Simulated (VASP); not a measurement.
# HfTi (P-6m2) in VASP: further runs, part 2 of 2

VASP 6.6.1. The steps go on from the part before.

**4. Vibrations by perturbation theory, PBEsol (19.89 Å³/atom)**

This run uses another cell than the first one, of 19.89 Å³/atom.

The input, INCAR:

```
SYSTEM = HfTi
PREC = Accurate
ENCUT = 520
EDIFF = 1E-8
ISMEAR = -1
SIGMA = 0.1
LREAL = .FALSE.
LASPH = .TRUE.
NELM = 100
ALGO = Normal
ISIF = 2
LWAVE = .FALSE.
LCHARG = .TRUE.
GGA = PS
NBANDS = 18
IBRION = 8
NSW = 1
```

The input, KPOINTS:

```
regular mesh
0
G
  12 12 8
  0 0 0
```

The input, POSCAR:

```
HfTi
1.0
    3.0846830189      0.0000000000      0.0000000000
   -1.5423415095      2.6714138570      0.0000000000
    0.0000000000      0.0000000000      4.8274366544
Hf Ti
1 1
Direct
    0.6666666667      0.3333333333      0.5000000000
    0.3333333333      0.6666666667      0.0000000000
```

Potentials or basis: VASP PAW PBE potentials, release 64 (Hf_pv, Ti_sv).

Started as:

```console
> cat potpaw_PBE.64/Hf_pv/POTCAR potpaw_PBE.64/Ti_sv/POTCAR > POTCAR
> mpirun -np 1 vasp_std > vasp.out
```

OUTCAR:

```text
SYSTEM = HfTi
   PREC = Accurate
   ENCUT = 520
   EDIFF = 1E-8
   ISMEAR = -1
   LREAL = .FALSE.
   LASPH = .TRUE.
   NELM = 100
   ISIF = 2
   GGA = PS
   IBRION = 8
   NSW = 1

 ion  position               nearest neighbor table
   1  0.667  0.333  0.500-   2 3.00   2 3.00   2 3.00   2 3.00   2 3.00   2 3.00
   2  0.333  0.667  0.000-   1 3.00   1 3.00   1 3.00   1 3.00   1 3.00   1 3.00

  LATTYP: Found a hexagonal cell.
 ALAT       =     3.0846830189
 C/A-ratio  =     1.5649700876

  Lattice vectors:

 A1 = (   3.0846830189,   0.0000000000,   0.0000000000)
 A2 = (  -1.5423415095,   2.6714138570,   0.0000000000)
 A3 = (   0.0000000000,   0.0000000000,   4.8274366544)

Analysis of symmetry for initial positions (statically):
=====================================================================
 Subroutine PRICEL returns:
 Original cell was already a primitive cell.

 Routine SETGRP: Setting up the symmetry group for a
 hexagonal supercell.

 Subroutine GETGRP returns: Found 12 space group operations
 (whereof 12 operations were pure point group operations)
 out of a pool of 24 trial point group operations.

The static configuration has the point symmetry D_3h.

Analysis of symmetry for dynamics (positions and initial velocities):
=====================================================================
 Subroutine PRICEL returns:
 Original cell was already a primitive cell.

 Routine SETGRP: Setting up the symmetry group for a
[... 691 lines left out ...]
     -0.00000      1.78094      0.00000        -0.000000      0.000000      0.000000
 -----------------------------------------------------------------------------------
    total drift:                                0.000000     -0.000000     -0.000000

  FREE ENERGIE OF THE ION-ELECTRON SYSTEM (eV)
  ---------------------------------------------------
  free  energy   TOTEN  =       -18.7571642039 eV

  energy  without entropy=      -18.6866165793  energy(sigma->0) =      -18.72189039

[... ionic steps 2 to 3 ...]

--------------------------------------- Ionic step        4  -------------------------------------------

------------------------ aborting loop because EDIFF is reached ----------------------------------------
[... 11 lines left out ...]
[... ionic steps 8 to 8 ...]

--------------------------------------- Ionic step        9  -------------------------------------------

 Free energy of the ion-electron system (eV)
  ---------------------------------------------------
  ---------------------------------------------------
  free energy    TOTEN  =        -0.63145786 eV

  energy without entropy =       -0.63145778

------------------------ aborting loop because EDIFF is reached ----------------------------------------

 INTERNAL STRAIN TENSOR  FOR ION    2  DIRECTION 3   (eV/Angst):
 -----------------------------------------------------------------------------
    -0.01606  0.00000 -0.00000
     0.00000 -0.01606 -0.00000
     0.00000 -0.00000  0.00722

 INTERNAL STRAIN TENSOR FOR ION    2 for displacements in x,y,z  (eV/Angst):
          X           Y           Z          XY          YZ          ZX
  --------------------------------------------------------------------------------
  x     0.00000    -0.00000     0.00000    -2.27892     0.00000     0.00000
  y    -2.27892     2.27892     0.00000    -0.00000     0.00000     0.00000
  z     0.00000     0.00000     0.00000     0.00000     0.00000     0.00000

 SECOND DERIVATIVES (NOT SYMMETRIZED)
 ------------------------------------
               1X          1Y          1Z          2X          2Y          2Z
  1X    -1.541137    0.000000    0.000000    1.541137   -0.000000    0.000000
  1Y     0.000000   -1.541137    0.000000   -0.000000    1.541137    0.000000
  1Z    -0.000000    0.000000   -3.272893    0.000000    0.000000    3.272893
  2X     1.542611   -0.000000    0.000000   -1.542611    0.000000    0.000000
  2Y    -0.000000    1.542611    0.000000    0.000000   -1.542611    0.000000
  2Z    -0.000000    0.000000    3.286401    0.000000    0.000000   -3.286401

 Eigenvectors and eigenvalues of the dynamical matrix
 ----------------------------------------------------

   1 f  =    4.610497 THz    28.968604 2PiTHz  153.789610 cm-1    19.067473 meV
             X         Y         Z           dx          dy          dz
      1.542342  0.890471  2.413718     0.000000    0.000000   -0.459158
     -0.000000  1.780943  0.000000    -0.000000    0.000000    0.888354
[... 21 lines left out ...]
   6 f/i=    0.003873 THz     0.024334 2PiTHz    0.129183 cm-1     0.016017 meV
             X         Y         Z           dx          dy          dz
      1.542342  0.890471  2.413718    -0.000000    0.000000    0.888354
     -0.000000  1.780943  0.000000     0.000000    0.000000    0.459158

--------------------------------------------------------------------------------------------------------

 ELASTIC MODULI CONTR FROM IONIC RELAXATION (kBar)
 Direction    XX          YY          ZZ          XY          YZ          ZX
 --------------------------------------------------------------------------------
 XX        -180.9045    180.9045      0.0000      0.0000      0.0000      0.0000
 YY         180.9045   -180.9045     -0.0000      0.0000      0.0000      0.0000
 ZZ           0.0000     -0.0000     -0.0000     -0.0000      0.0000      0.0000
 XY           0.0000      0.0000     -0.0000   -180.9045      0.0000      0.0000
 YZ           0.0000      0.0000      0.0000      0.0000      0.0000      0.0000
 ZX           0.0000      0.0000      0.0000      0.0000      0.0000      0.0000
 --------------------------------------------------------------------------------
```

OSZICAR:

```text
N       E                     dE             d eps       ncg     rms          rms(c)
DAV:   1     0.172307936259E+03    0.17231E+03   -0.12068E+04  3420   0.134E+03
DAV:   2    -0.454858857949E+01   -0.17686E+03   -0.17337E+03  3556   0.375E+02
DAV:   3    -0.201040722915E+02   -0.15555E+02   -0.15336E+02  5902   0.863E+01
DAV:   4    -0.208545166929E+02   -0.75044E+00   -0.74883E+00  4062   0.160E+01
[... 153 lines left out ...]
RMM:  24    -0.631457834648E+00   -0.51157E-08   -0.36111E-07  9979   0.894E-05    0.141E-05
RMM:  25    -0.631457839222E+00   -0.45743E-08   -0.23438E-07  9525   0.845E-05    0.152E-05
RMM:  26    -0.631457852969E+00   -0.13747E-07   -0.28567E-07 10330   0.806E-05    0.159E-05
RMM:  27    -0.631457857081E+00   -0.41117E-08   -0.19021E-07 10459   0.771E-05    0.152E-05
 Linear response finished
```

stdout:

```text
POSCAR found type information on POSCAR HfTi
 POSCAR found :  2 types and       2 ions
 scaLAPACK will be used
 -----------------------------------------------------------------------------
|                                                                             |
|                                                                             |
|     You enforced a specific xc type in the INCAR file but a different       |
|     I HOPE YOU KNOW WHAT YOU ARE DOING!                                     |
|                                                                             |
 -----------------------------------------------------------------------------

 LDA part: xc-table for (Slater+PW92), standard interpolation
 POSCAR, INCAR and KPOINTS ok, starting setup
 FFT: planning ... GRIDC
 FFT: planning ... GRID_SOFT
 FFT: planning ... GRID
 WAVECAR not read
 entering main loop
 Linear response reoptimize wavefunctions to high precision
 Linear response DOF=           4
 Linear response progress:
 first order change of Fermi-energy   0.16174E-03
 force on displaced ion       1 direction 1 :  -1.541   0.012   0.000
 Linear response progress:
 first order change of Fermi-energy   0.27542E-02
 force on displaced ion       1 direction 3 :   0.000  -0.000  -3.273
 Linear response progress:
 first order change of Fermi-energy  -0.11332E-03
 force on displaced ion       2 direction 1 :  -1.543   0.011   0.000
 Linear response progress:
 first order change of Fermi-energy  -0.32171E-02
 force on displaced ion       2 direction 3 :  -0.000   0.000  -3.286
 Linear response finished
```

Wall time 21 min (1 thread of AMD EPYC 9R45 (Zen 5), shared host); peak memory 0.6 GiB.

Results:

- Highest phonon frequency at Γ: 154 cm⁻¹

Phonon frequencies in cm⁻¹ (negative: imaginary):
| q point | frequencies |
| --- | --- |
| (0.000, 0.000, 0.000) | 0 0 0 105 105 154 |

Caveat: the cell stands under pressure or tension, which shifts response properties; the PAW data sets were made with another functional, which shifts forces and pressure a little; spin-orbit coupling is left out, which moves the levels of the heavy elements.
